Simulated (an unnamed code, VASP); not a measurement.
# CoSi2 in two plane-wave programs

One calculation is typed for both programs; each brings its own data sets. How far apart do they land? The cell is taken from a series of runs on this material, whose earlier steps may have relaxed, scaled, displaced or heated it; both programs get it as it stands.

Main program and level: unnamed code; plane waves, with VASP 6.6.1 beside it; PBEsol.

### 1. The structure

Symmetry: Immm, No. 71, orthorhombic system. The conventional cell has a = 3.606 Å, b = 3.777 Å, c = 5.449 Å, α = 90.00°, β = 90.00°, γ = 90.00°. Si has 4 Co at 2.29 to 2.30 Å nearest. Nearest to Co lie 8 Si at 2.29 to 2.30 Å. Farther neighbours are not listed.

Coordinates:

```xyz
3
Lattice="-0.0603 2.6104 2.7245 2.6104 -0.0603 2.7245 2.5500 2.5500 0.0000" Properties=species:S:1:pos:R:3 pbc="T T T"
Si    1.2750    1.2750    1.4060
Si    3.8250    3.8250    4.0431
Co    0.0000    0.0000    0.0000
```

### 2. VASP: zone-centre phonons, PBEsol

Second derivatives magnify differences that forces hide, and they need a tight electronic threshold.

Lines of VASP's logs that name or quote its potential files are left out.

The input, INCAR:

```
SYSTEM = CoSi2
PREC = Accurate
ENCUT = 600
EDIFF = 1E-08
NELM = 120
ISMEAR = 1
SIGMA = 0.2
LREAL = .FALSE.
ALGO = Normal
GGA = PS
NBANDS = 14
LASPH = .TRUE.
LORBIT = 11
LWAVE = .FALSE.
LCHARG = .FALSE.
ISIF = 2
IBRION = 8
GGA_COMPAT = .FALSE.
KPAR = 2
```

The input, POSCAR:

```
CoSi2
1.0
   -0.0603375998      2.6103616218      2.7245494107
    2.6103616218     -0.0603375998      2.7245494107
    2.5500240221      2.5500240221      0.0000000000
Si Co
2 1
Direct
    0.2580246889      0.2580246889      0.2419753111
    0.7419753111      0.7419753111      0.7580246889
    0.0000000000      0.0000000000      0.0000000000
```

The input, KPOINTS:

```
Automatic mesh
0
Gamma
16 16 16
0 0 0
```

PAW data sets: Si and Co (PBE family, release 64).

On the command line:

```bash
$ mpirun -np 2 vasp_std
```

Numbers of over 12 decimals in the logs are rounded to 6 here.

The log of the run:

```text
[banner, memory and clock lines left out]
running    2 mpi-ranks, on    1 nodes
 distrk:  each k-point on    1 cores,    2 groups
 distr:  one band on    1 cores,    1 groups

 POSCAR found type information on POSCAR SiCo
 POSCAR found :  2 types and       3 ions
|                                                                             |
|               ----> ADVICE to this user running VASP <----                  |
|                                                                             |
|     You enforced a specific xc type in the INCAR file but a different       |
|     [... a line on the potential file left out ...]
|     I HOPE YOU KNOW WHAT YOU ARE DOING!                                     |
|                                                                             |

 LDA part: xc-table for (Slater+PW92), standard interpolation
 POSCAR, INCAR and KPOINTS ok, starting setup
 FFT: planning ... GRIDC
 FFT: planning ... GRID_SOFT
 FFT: planning ... GRID
 WAVECAR not read
 entering main loop
       N       E                     dE             d eps       ncg     rms          rms(c)
DAV:   1     0.704130758492E+02    0.70413E+02   -0.76341E+03 17428   0.131E+03
DAV:   2    -0.184325512094E+02   -0.88846E+02   -0.81020E+02 18144   0.242E+02
DAV:   3    -0.225084327985E+02   -0.40759E+01   -0.39532E+01 22860   0.582E+01
DAV:   4    -0.225899589406E+02   -0.81526E-01   -0.81418E-01 20542   0.764E+00
DAV:   5    -0.225923849685E+02   -0.24260E-02   -0.24258E-02 23560   0.142E+00    0.156E+01
DAV:   6    -0.261817199101E+02   -0.35893E+01   -0.31925E+01 19864   0.123E+02    0.177E+01
DAV:   7    -0.209814381493E+02    0.52003E+01   -0.14125E+01 22118   0.968E+01    0.361E+00
DAV:   8    -0.209885947517E+02   -0.71566E-02   -0.10039E+00 21400   0.736E+00    0.198E+00
DAV:   9    -0.209485745287E+02    0.40020E-01   -0.10236E-01 21452   0.649E+00    0.469E-01
DAV:  10    -0.209480998776E+02    0.47465E-03   -0.74079E-03 26404   0.130E+00    0.118E-01
DAV:  11    -0.209479263551E+02    0.17352E-03   -0.68382E-04 24926   0.513E-01    0.417E-02
DAV:  12    -0.209479364006E+02   -0.10045E-04   -0.39239E-05 20462   0.516E-02    0.199E-02
DAV:  13    -0.209479348653E+02    0.15352E-05   -0.31301E-06 26062   0.243E-02    0.614E-03
DAV:  14    -0.209479348782E+02   -0.12886E-07   -0.94206E-07 27158   0.141E-02    0.289E-03
DAV:  15    -0.209479349280E+02   -0.49793E-07   -0.14611E-07 26624   0.712E-03    0.852E-04
DAV:  16    -0.209479349635E+02   -0.35483E-07   -0.15297E-08 13112   0.167E-03    0.182E-04
DAV:  17    -0.209479349595E+02    0.39622E-08   -0.51575E-09 11280   0.791E-04
   1 F= -.20947935E+02 E0= -.20948094E+02  d E =0.475897E-03
 Linear response reoptimize wavefunctions to high precision
DAV:   1    -0.209479349613E+02   -0.17512E-08   -0.10692E-09 13756   0.482E-04
DAV:   2    -0.209479349613E+02   -0.22283E-10   -0.26676E-10 10560   0.150E-04
 Linear response DOF=           4
 Linear response progress:
  Degree of freedom:   1/  4
       N       E                     dE             d eps       ncg     rms          rms(c)
RMM:   1    -0.206128686569E-01   -0.20613E-01    0.30922E-02145653   0.131E+00
RMM:   2    -0.180180377839E-01    0.25948E-02   -0.11265E-03 80750   0.582E-01    0.107E-01
RMM:   3    -0.182147570149E-01   -0.19672E-03   -0.53268E-04 95598   0.178E-01    0.556E-02
RMM:   4    -0.184376087218E-01   -0.22285E-03   -0.97722E-05 89866   0.753E-02    0.930E-03
RMM:   5    -0.184261328915E-01    0.11476E-04   -0.90830E-06100063   0.225E-02    0.548E-03
RMM:   6    -0.184056420361E-01    0.20491E-04   -0.11633E-06100232   0.837E-03    0.122E-03
RMM:   7    -0.184171349435E-01   -0.11493E-04   -0.29479E-07 92764   0.406E-03    0.672E-04
RMM:   8    -0.184180879703E-01   -0.95303E-06   -0.48368E-08 99472   0.176E-03    0.471E-04
RMM:   9    -0.184160367245E-01    0.20512E-05   -0.62253E-10 97626   0.721E-04    0.896E-05
RMM:  10    -0.184160794478E-01   -0.42723E-07   -0.27175E-09104679   0.213E-04    0.229E-05
RMM:  11    -0.184161485341E-01   -0.69086E-07   -0.51865E-09106988   0.686E-05    0.863E-06
RMM:  12    -0.184161476657E-01    0.86844E-09   -0.35062E-09107128   0.235E-05    0.312E-06
 first order change of Fermi-energy   0.59151E-05
 force on displaced ion       1 direction 1 :  -9.861  -0.326  -0.000
 Linear response progress:
  Degree of freedom:   2/  4
       N       E                     dE             d eps       ncg     rms          rms(c)
RMM:   1    -0.207740863537E-01   -0.20774E-01    0.22620E-02 42063   0.133E+00
RMM:   2    -0.179196718181E-01    0.28544E-02   -0.10773E-03 24828   0.584E-01    0.990E-02
RMM:   3    -0.181171005375E-01   -0.19743E-03   -0.52885E-04 28700   0.182E-01    0.556E-02
RMM:   4    -0.183085648840E-01   -0.19146E-03   -0.15224E-04 22814   0.148E-01    0.548E-02
RMM:   5    -0.183193000354E-01   -0.10735E-04   -0.51725E-05 22690   0.104E-01    0.754E-03
RMM:   6    -0.183076693437E-01    0.11631E-04   -0.68417E-06 29915   0.199E-02    0.472E-03
RMM:   7    -0.182820313935E-01    0.25638E-04   -0.17650E-06 27943   0.108E-02    0.195E-03
RMM:   8    -0.182950387403E-01   -0.13007E-04   -0.28686E-07 26825   0.506E-03    0.323E-04
RMM:   9    -0.182959117129E-01   -0.87297E-06   -0.77466E-08 32292   0.164E-03    0.196E-04
RMM:  10    -0.182951128144E-01    0.79890E-06    0.76656E-09 29535   0.570E-04    0.816E-05
RMM:  11    -0.182952934438E-01   -0.18063E-06   -0.31989E-09 30317   0.228E-04    0.238E-05
RMM:  12    -0.182952564226E-01    0.37021E-07    0.11677E-09 31031   0.842E-05    0.144E-05
RMM:  13    -0.182952469176E-01    0.95050E-08   -0.14127E-10 32354   0.309E-05    0.244E-06
 first order change of Fermi-energy   0.18541E+00
 force on displaced ion       1 direction 3 :   0.000   0.000  -8.973
 Linear response progress:
  Degree of freedom:   3/  4
       N       E                     dE             d eps       ncg     rms          rms(c)
RMM:   1    -0.175896207959E+00   -0.17590E+00   -0.13205E-01 50194   0.268E+00
RMM:   2    -0.172478728979E+00    0.34175E-02   -0.29982E-03 43770   0.731E-01    0.194E-01
RMM:   3    -0.172414314821E+00    0.64414E-04   -0.54774E-04 48133   0.177E-01    0.113E-01
RMM:   4    -0.173041639482E+00   -0.62732E-03   -0.36499E-04 51398   0.135E-01    0.901E-03
RMM:   5    -0.173010588912E+00    0.31051E-04   -0.15330E-05 51907   0.365E-02    0.713E-03
RMM:   6    -0.173006153271E+00    0.44356E-05   -0.17369E-06 45971   0.142E-02    0.424E-03
RMM:   7    -0.172978476849E+00    0.27676E-04   -0.74186E-07 53146   0.643E-03    0.104E-03
RMM:   8    -0.172972055609E+00    0.64212E-05   -0.41873E-08 53383   0.214E-03    0.442E-04
RMM:   9    -0.172966580799E+00    0.54748E-05   -0.44613E-09 48491   0.601E-04    0.105E-04
RMM:  10    -0.172966904544E+00   -0.32374E-06   -0.11981E-09 54368   0.250E-04    0.274E-05
RMM:  11    -0.172966673497E+00    0.23105E-06   -0.81505E-10 51867   0.109E-04    0.119E-05
RMM:  12    -0.172966766102E+00   -0.92605E-07   -0.92964E-10 55113   0.508E-05    0.301E-06
RMM:  13    -0.172966761552E+00    0.45495E-08   -0.57720E-10 60168   0.253E-05    0.666E-07
 first order change of Fermi-energy   0.59247E-03
 force on displaced ion       3 direction 1 : -12.940  -0.443   0.000
 Linear response progress:
  Degree of freedom:   4/  4
       N       E                     dE             d eps       ncg     rms          rms(c)
RMM:   1    -0.176323481117E+00   -0.17632E+00   -0.13530E-01 28468   0.269E+00
RMM:   2    -0.172401214431E+00    0.39223E-02   -0.31166E-03 24617   0.752E-01    0.196E-01
RMM:   3    -0.172316891041E+00    0.84323E-04   -0.62851E-04 27092   0.188E-01    0.114E-01
RMM:   4    -0.172897016764E+00   -0.58013E-03   -0.35665E-04 28973   0.132E-01    0.111E-02
RMM:   5    -0.172886619062E+00    0.10398E-04   -0.18648E-05 29069   0.360E-02    0.496E-03
RMM:   6    -0.172877878927E+00    0.87401E-05   -0.12580E-06 28691   0.108E-02    0.359E-03
RMM:   7    -0.172867604078E+00    0.10275E-04   -0.34845E-07 24841   0.712E-03    0.116E-03
RMM:   8    -0.172855102892E+00    0.12501E-04   -0.93015E-08 30062   0.216E-03    0.434E-04
RMM:   9    -0.172852329026E+00    0.27739E-05   -0.68265E-09 25562   0.104E-03    0.186E-04
RMM:  10    -0.172851267944E+00    0.10611E-05   -0.26061E-09 27188   0.510E-04    0.437E-05
RMM:  11    -0.172851041368E+00    0.22658E-06   -0.51923E-10 30535   0.176E-04    0.160E-05
RMM:  12    -0.172851033943E+00    0.74248E-08   -0.32835E-10 32384   0.577E-05    0.469E-06
 first order change of Fermi-energy  -0.12356E-03
 force on displaced ion       3 direction 3 :   0.000   0.000 -12.990
 Linear response finished
```

Parts of OUTCAR (step 2):

```text
ion  position               nearest neighbor table
   1  0.258  0.258  0.242-   3 2.29   3 2.29   3 2.30   3 2.30   2 2.61   2 2.61   2 2.61   2 2.61
                             2 2.64   2 2.81
   2  0.742  0.742  0.758-   3 2.29   3 2.29   3 2.30   3 2.30   1 2.61   1 2.61   1 2.61   1 2.61
                             1 2.64   1 2.81
   3  0.000  0.000  0.000-   1 2.29   2 2.29   2 2.29   1 2.29   2 2.30   2 2.30   1 2.30   1 2.30

  LATTYP: Found a body centered orthorhombic cell.
 ALAT       =     3.6062785564
 B/A-ratio  =     1.0473231618
 C/A-ratio  =     1.5110033061

 Subroutine GETGRP returns: Found  8 space group operations
 (whereof  8 operations were pure point group operations)

The static configuration has the point symmetry D_2h.

 Found    621 irreducible k-points:

   k-points           NKPTS =    621   k-points in BZ     NKDIM =    621   number of bands    NBANDS=     14

   dimension x,y,z NGX =    30 NGY =   30 NGZ =   30
   dimension x,y,z NGXF=    60 NGYF=   60 NGZF=   60

   ENCUT  =  600.0 eV  44.10 Ry    6.64 a.u.   7.54  7.54  7.20*2*pi/ulx,y,z

   NELECT =      17.0000    total number of electrons

 k-points in reciprocal lattice and weights: Automatic mesh
   0.00000000  0.00000000  0.00000000       0.000
   0.06250000  0.00000000  0.00000000       0.001
   0.12500000  0.00000000  0.00000000       0.001
   0.18750000  0.00000000  0.00000000       0.001
   0.25000000  0.00000000  0.00000000       0.001
   0.31250000  0.00000000  0.00000000       0.001
   0.37500000  0.00000000  0.00000000       0.001
   0.43750000  0.00000000  0.00000000       0.001
   0.50000000  0.00000000  0.00000000       0.000
[...]
0.25000000  0.25000000  0.50000000       0.000
  -0.25000000  0.25000000  0.50000000       0.000

 average (electrostatic) potential at core
       1 -78.6868       2 -78.6868       3 -77.6528

  Total        0.7312470      0.7312470      0.0065856      0.7187642     -0.0000000     -0.0000000
  in kB       31.5704493     31.5704493      0.2843234     31.0315232     -0.0000000     -0.0000000
  external PRESSURE =      21.1417406 kB  Pullay stress =       0.0000000 kB

  energy-cutoff  :      600.00
  volume of cell :       37.11
      direct lattice vectors                 reciprocal lattice vectors
    -0.060337600  2.610361622  2.724549411    -0.187216889  0.187216889  0.183516584
     2.610361622 -0.060337600  2.724549411     0.187216889 -0.187216889  0.183516584
     2.550024022  2.550024022  0.000000000     0.196076584  0.196076584 -0.183516584

 POSITION                                       TOTAL-FORCE (eV/Angst)
 -----------------------------------------------------------------------------------
      1.27501      1.27501      1.40600        -0.000000     -0.000000      0.000371
      3.82504      3.82504      4.04310         0.000000      0.000000     -0.000371
      0.00000      0.00000      0.00000        -0.000000      0.000000     -0.000000
 -----------------------------------------------------------------------------------
    total drift:                               -0.000000      0.000000     -0.000000

 Eigenvectors and eigenvalues of the dynamical matrix
 ----------------------------------------------------

   1 f  =   10.909671 THz    68.547483 2PiTHz  363.907445 cm-1    45.118753 meV
             X         Y         Z           dx          dy          dz
      1.275012  1.275012  1.406002     0.500000    0.500000   -0.000000
      3.825036  3.825036  4.043097    -0.500000   -0.500000    0.000000
      0.000000  0.000000  0.000000     0.000000   -0.000000    0.000000

   2 f  =   10.666246 THz    67.017999 2PiTHz  355.787665 cm-1    44.112029 meV
             X         Y         Z           dx          dy          dz
      1.275012  1.275012  1.406002    -0.357833   -0.357833    0.000000
      3.825036  3.825036  4.043097    -0.357833   -0.357833    0.000000
      0.000000  0.000000  0.000000     0.493874    0.493874   -0.000000

   3 f  =   10.566101 THz    66.388772 2PiTHz  352.447197 cm-1    43.697864 meV
             X         Y         Z           dx          dy          dz
      1.275012  1.275012  1.406002     0.500000   -0.500000    0.000000
      3.825036  3.825036  4.043097    -0.500000    0.500000    0.000000
      0.000000  0.000000  0.000000    -0.000000   -0.000000   -0.000000

   4 f  =   10.506613 THz    66.014997 2PiTHz  350.462887 cm-1    43.451840 meV
             X         Y         Z           dx          dy          dz
      1.275012  1.275012  1.406002    -0.000000   -0.000000   -0.505968
      3.825036  3.825036  4.043097    -0.000000   -0.000000   -0.505968
      0.000000  0.000000  0.000000     0.000000    0.000000    0.698564

   5 f  =   10.302479 THz    64.732386 2PiTHz  343.653713 cm-1    42.607611 meV
             X         Y         Z           dx          dy          dz
      1.275012  1.275012  1.406002    -0.357679    0.357679    0.000000
      3.825036  3.825036  4.043097    -0.357679    0.357679   -0.000000
      0.000000  0.000000  0.000000     0.494097   -0.494097   -0.000000

   6 f  =    9.982226 THz    62.720175 2PiTHz  332.971215 cm-1    41.283151 meV
             X         Y         Z           dx          dy          dz
      1.275012  1.275012  1.406002    -0.000000   -0.000000   -0.707107
      3.825036  3.825036  4.043097     0.000000    0.000000    0.707107
      0.000000  0.000000  0.000000     0.000000   -0.000000    0.000000

   7 f/i=    0.000062 THz     0.000389 2PiTHz    0.002067 cm-1     0.000256 meV
             X         Y         Z           dx          dy          dz
      1.275012  1.275012  1.406002     0.000000    0.000000    0.493959
      3.825036  3.825036  4.043097     0.000000    0.000000    0.493959
      0.000000  0.000000  0.000000     0.000000    0.000000    0.715547

   8 f/i=    0.001858 THz     0.011674 2PiTHz    0.061973 cm-1     0.007684 meV
             X         Y         Z           dx          dy          dz
      1.275012  1.275012  1.406002     0.349222    0.349222   -0.000000
      3.825036  3.825036  4.043097     0.349222    0.349222   -0.000000
      0.000000  0.000000  0.000000     0.506052    0.506052   -0.000000

   9 f/i=    0.002741 THz     0.017221 2PiTHz    0.091425 cm-1     0.011335 meV
             X         Y         Z           dx          dy          dz
      1.275012  1.275012  1.406002     0.349379   -0.349379    0.000000
      3.825036  3.825036  4.043097     0.349379   -0.349379    0.000000
      0.000000  0.000000  0.000000     0.505834   -0.505834    0.000000

 ELASTIC MODULI CONTR FROM IONIC RELAXATION (kBar)
 Direction    XX          YY          ZZ          XY          YZ          ZX
 --------------------------------------------------------------------------------
 XX          -6.4723     -6.4723     10.6623    -71.3257      0.0000      0.0000
 YY          -6.4723     -6.4723     10.6623    -71.3257      0.0000      0.0000
 ZZ          10.6623     10.6623    -17.5648    117.5000      0.0000      0.0000
 XY         -71.3257    -71.3257    117.5000   -786.0184      0.0000      0.0000
 YZ           0.0000      0.0000      0.0000      0.0000   -533.3971    -37.0743
 ZX           0.0000      0.0000      0.0000      0.0000    -37.0743   -523.2309
 --------------------------------------------------------------------------------
```

This run has no spin polarisation, so a moment on Co, if there is one, isn't seen. Its electron count is odd, so without a moment it is a metal by construction.

(Part 1 of 2 ends here.)

[Lines on the potential files, build, host, timing and source positions are cut from VASP's logs without a mark.]

[Logs are printed without paths, hosts, clocks, repeated set-up lines and the standing remarks that a program may print on its own settings, such as how far it seeks lower states.]

[Hosts, paths, dates, database ids (printed as entryN), source tags and the programs' standing remarks are cut or masked in the printed files.]

[VASP runs that did not converge can be left out without a line of their own.]
